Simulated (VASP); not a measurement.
# YIn (P4/mmm) in VASP: single point with PBEsol+D3(BJ)

Aim: the single point of YIn with PBEsol+D3(BJ).

Everything below comes from runs of VASP 6.6.1. Logs are shortened: lines on timing, memory, paths and dates and some standing lists are left out, and cuts for length are marked.

### 1 The cell of the first run

It takes space group P4/mmm (No. 123, tetragonal). Conventional cell: a = 3.542 Å, b = 3.542 Å, c = 4.195 Å, α = 90.00°, β = 90.00°, γ = 90.00°. Y (site symmetry 4/mmm) has 8 In at 3.27 Å and 6 Y at 3.54 to 4.19 Å within 4.3 Å. In (site symmetry 4/mmm) has 8 Y at 3.27 Å and 6 In at 3.54 to 4.19 Å within 4.3 Å.

### 2 Single point, PBEsol+D3(BJ)

File INCAR:

```
PREC = Accurate
ENCUT = 500
EDIFF = 1E-6
ISMEAR = -1
SIGMA = 0.1
LREAL = False
LASPH = True
NELM = 120
ALGO = Normal
ISIF = 2
LWAVE = False
LCHARG = False
GGA = PS
IVDW = 12
NBANDS = 19
GGA_COMPAT = False
```

File KPOINTS:

```
Automatic mesh
0
Gamma
  4 4 3
  0.5 0.5 0.5
```

File POSCAR:

```
YIn
1.0
    3.5424350000      0.0000000000      0.0000000000
    0.0000000000      3.5424350000      0.0000000000
    0.0000000000      0.0000000000      4.1949610000
Y In
1 1
Direct
    0.0000000000      0.0000000000      0.0000000000
    0.5000000000      0.5000000000      0.5000000000
```

Potentials or basis: VASP PAW PBE potentials, release 64 (Y_sv, In_d).

Launch:

```console
$ cat potpaw_PBE.64/Y_sv/POTCAR potpaw_PBE.64/In_d/POTCAR > POTCAR
$ mpirun -np 1 vasp_std > vasp.out
```

OUTCAR:

```text
PREC = Accurate
   ENCUT = 500
   EDIFF = 1E-6
   ISMEAR = -1
   LREAL = False
   LASPH = True
   NELM = 120
   ISIF = 2
   GGA = PS
   IVDW = 12
 IVDW          = 12

 ion  position               nearest neighbor table
   1  0.000  0.000  0.000-   2 3.27   2 3.27   2 3.27   2 3.27   2 3.27   2 3.27   2 3.27   2 3.27

   2  0.500  0.500  0.500-   1 3.27   1 3.27   1 3.27   1 3.27   1 3.27   1 3.27   1 3.27   1 3.27

  LATTYP: Found a simple tetragonal cell.
 ALAT       =     3.5424350000
 C/A-ratio  =     1.1842026741

  Lattice vectors:

 A1 = (   3.5424350000,   0.0000000000,   0.0000000000)
 A2 = (   0.0000000000,   3.5424350000,   0.0000000000)
 A3 = (   0.0000000000,   0.0000000000,   4.1949610000)

Analysis of symmetry for initial positions (statically):
=====================================================================
 Subroutine PRICEL returns:
 Original cell was already a primitive cell.

 Routine SETGRP: Setting up the symmetry group for a
 simple tetragonal supercell.

 Subroutine GETGRP returns: Found 16 space group operations
 (whereof 16 operations were pure point group operations)
 out of a pool of 16 trial point group operations.

The static configuration has the point symmetry D_4h.

Analysis of symmetry for dynamics (positions and initial velocities):
=====================================================================
 Subroutine PRICEL returns:
 Original cell was already a primitive cell.

 Routine SETGRP: Setting up the symmetry group for a
 simple tetragonal supercell.

 Subroutine GETGRP returns: Found 16 space group operations
 (whereof 16 operations were pure point group operations)
 out of a pool of 16 trial point group operations.

The dynamic configuration has the point symmetry D_4h.

 Subroutine INISYM returns: Found 16 space group operations
 (whereof 16 operations are pure point group operations),
 and found     1 'primitive' translations

----------------------------------------------------------------------------------------

                                     Primitive cell

  volume of cell :      52.6419

  direct lattice vectors                    reciprocal lattice vectors
     3.542435000  0.000000000  0.000000000     0.282291700  0.000000000  0.000000000
     0.000000000  3.542435000  0.000000000     0.000000000  0.282291700  0.000000000
     0.000000000  0.000000000  4.194961000     0.000000000  0.000000000  0.238381239

  length of vectors
     3.542435000  3.542435000  4.194961000     0.282291700  0.282291700  0.238381239

[... 60 lines left out ...]
   NELM   =    120;   NELMIN=  2; NELMDL= -5     # of ELM steps
   EDIFF  = 0.1E-05   stopping-criterion for ELM
   LREAL  =      F    real-space projection
   EDIFFG = 0.1E-04   stopping-criterion for IOM
   NSW    =      0    number of steps for IOM
   IBRION =     -1    ionic relax: 0-MD 1-quasi-New 2-CG
   NFREE  =      0    steps in history (QN), initial steepest desc. (CG)
   ISIF   =      2    stress and relaxation
   ISYM   =      2    0-nonsym 1-usesym 2-fastsym
   POTIM  = 0.5000    time-step for ionic-motion
   TEBEG  =    0.0;   TEEND  =   0.0 temperature during run
   PSTRESS=    0.0 pullay stress
   NELECT =      24.0000    total number of electrons
   NUPDOWN=      -1.0000    fix difference up-down
   EMIN   =  10.00;   EMAX   =-10.00  energy-range for DOS
   EFERMI =   0.00;   METHOD = LEGACY
   ISMEAR =    -1;   SIGMA  =   0.10  broadening in eV -4-tet -1-fermi 0-gaus
   EFERMI_NEDOS =   21; number of points for ismear=-14 and -15
   IALGO  =     38    algorithm
   IMIX   =      4    mixing-type and parameters
     AMIX     =   0.40;   BMIX     =  1.00
     AMIX_MAG =   1.60;   BMIX_MAG =  1.00
  volume/ion in A,a.u.               =      26.32       177.62
  Fermi-wavevector in a.u.,A,eV,Ry     =   1.259993  2.381041 21.600357  1.587581
  Thomas-Fermi vector in A             =   2.393525
   LORBIT       =      0    0 simple, 1 ext, 2 COOP (PROOUT), +10 PAW based schemes
   GGA     = PS    functional components
   LHFCALC =     F    Hartree Fock is set to
   AEXX    =    0.0000 exact exchange contribution
   IVDW    =    12    specifies the selected vdW correction
   LEPSILON=     F    determine dielectric tensor
   LRPA    =     F    only Hartree local field effects (RPA)
 non-spin polarized calculation
  energy-cutoff  :      500.00
  volume of cell :       52.64
 maximum number of plane-waves:      1344
 NGX is ok and might be reduce to    28
   NGX = 13   NGY = 13   NGZ = 15

 number of electron      24.0000004 magnetization

 Free energy of the ion-electron system (eV)
  ---------------------------------------------------
  ext. energy  EPLUGINS =         0.00000000
  ---------------------------------------------------
  free energy    TOTEN  =       -10.96885074 eV

  energy without entropy =      -10.92083417  energy(sigma->0) =      -10.94484246

 E-fermi :   5.9638     XC(G=0): -10.4208

 val. band max:        5.9320614423   @ k =   0.3750   0.3750   0.5000
 cond. band min:       6.0935043302   @ k =   0.1250   0.1250   0.5000
 fundamental gap:      0.1614428879
 Fermi energy:         5.9638480135

 k-point     1 :       0.1250    0.1250    0.1667
  band No.  band energies     occupation
      1     -36.9639      2.00000
      2     -17.0367      2.00000
      3     -16.8675      2.00000
      4     -16.8611      2.00000
      5      -8.4137      2.00000
      6      -8.3322      2.00000
[... 109 lines left out ...]
      6      -8.3533      2.00000
[... 11 lines left out ...]
     18      12.9401      0.00000
     19      12.9905      0.00000

------------------------ aborting loop because EDIFF is reached ----------------------------------------

 Edisp (eV)   -0.82731

 E8    (eV) :    -0.6106

  FORCE on cell =-STRESS in cart. coord.  units (eV):
  Direction    XX          YY          ZZ          XY          YZ          ZX
  --------------------------------------------------------------------------------------
  -------------------------------------------------------------------------------------
  Total      -1.73978    -1.73978    -0.81191     0.00000     0.00000     0.00000
  in kB     -52.95074   -52.95074   -24.71091     0.00000     0.00000     0.00000
  external pressure =      -43.54 kB  Pullay stress =        0.00 kB

 VOLUME and BASIS-vectors are now :
 -----------------------------------------------------------------------------
  energy-cutoff  :      500.00
  volume of cell :       52.64
      direct lattice vectors                 reciprocal lattice vectors
     3.542435000  0.000000000  0.000000000     0.282291700  0.000000000  0.000000000
     0.000000000  3.542435000  0.000000000     0.000000000  0.282291700  0.000000000
     0.000000000  0.000000000  4.194961000     0.000000000  0.000000000  0.238381239

 POSITION                                       TOTAL-FORCE (eV/Angst)
 -----------------------------------------------------------------------------------
      0.00000      0.00000      0.00000         0.000000      0.000000      0.000000
      1.77122      1.77122      2.09748         0.000000      0.000000      0.000000
 -----------------------------------------------------------------------------------
    total drift:                                0.000000      0.000000      0.000000

  FREE ENERGIE OF THE ION-ELECTRON SYSTEM (eV)
  ---------------------------------------------------
  free  energy   TOTEN  =       -11.7961586766 eV

  energy  without entropy=      -11.7481421057  energy(sigma->0) =      -11.77215039
```

OSZICAR:

```text
N       E                     dE             d eps       ncg     rms          rms(c)
DAV:   1     0.159230834817E+03    0.15923E+03   -0.12274E+04   231   0.147E+03
DAV:   2    -0.122510168376E+01   -0.16046E+03   -0.15637E+03   234   0.351E+02
DAV:   3    -0.111455710737E+02   -0.99205E+01   -0.98264E+01   295   0.838E+01
DAV:   4    -0.115034081409E+02   -0.35784E+00   -0.35475E+00   336   0.137E+01
DAV:   5    -0.115108403420E+02   -0.74322E-02   -0.74290E-02   314   0.177E+00    0.253E+01
DAV:   6    -0.110493777353E+02    0.46146E+00   -0.57340E-01   263   0.582E+00    0.166E+01
DAV:   7    -0.109974305835E+02    0.51947E-01   -0.69464E-01   293   0.672E+00    0.259E+00
DAV:   8    -0.109789566591E+02    0.18474E-01   -0.25278E-01   263   0.315E+00    0.709E-01
DAV:   9    -0.109688594544E+02    0.10097E-01   -0.37252E-02   284   0.102E+00    0.274E-01
DAV:  10    -0.109688786477E+02   -0.19193E-04   -0.12570E-03   264   0.280E-01    0.206E-01
DAV:  11    -0.109689187007E+02   -0.40053E-04   -0.90349E-04   346   0.183E-01    0.190E-01
DAV:  12    -0.109688509859E+02    0.67715E-04   -0.17576E-04   298   0.735E-02    0.236E-02
DAV:  13    -0.109688507425E+02    0.24342E-06   -0.92397E-06   309   0.178E-02
   1 F= -.11796159E+02 E0= -.11772150E+02  d E =-.480166E-01
```

stdout:

```text
POSCAR found type information on POSCAR Y In
 POSCAR found :  2 types and       2 ions
 scaLAPACK will be used
 -----------------------------------------------------------------------------
|                                                                             |
|                                                                             |
|     You enforced a specific xc type in the INCAR file but a different       |
|     I HOPE YOU KNOW WHAT YOU ARE DOING!                                     |
|                                                                             |
 -----------------------------------------------------------------------------

 LDA part: xc-table for (Slater+PW92), standard interpolation
 POSCAR, INCAR and KPOINTS ok, starting setup
 FFT: planning ... GRIDC
 FFT: planning ... GRID_SOFT
 FFT: planning ... GRID
 WAVECAR not read
 entering main loop
```

It took 12 s on 1 thread of Intel Xeon Platinum 8559C (Emerald Rapids), shared host; peak memory 0.18 GiB.

Results:

| Item | Value |
| --- | --- |
| Free energy | -11.7962 eV |
| Pressure | -4.4 GPa |
| Band gap on the k mesh | zero (bands 12 and 13 overlap by 0.16 eV) |
| Dispersion energy per atom | -0.414 eV |

Levels at points of the mesh, in eV from the Fermi level:
| k point | band 10 | band 11 | band 12 | band 13 | band 14 | band 15 |
| --- | --- | --- | --- | --- | --- | --- |
| (0.12, 0.12, 0.17) | -7.46 | -1.40 | -0.29 | 0.60 | 1.88 | 2.45 |

Caveat: the k points lie up to 0.50 Å⁻¹ apart; three body term missing; the PAW data sets were made with another functional, which shifts forces and pressure a little; spin-orbit coupling is left out, which moves the levels of the heavy elements.
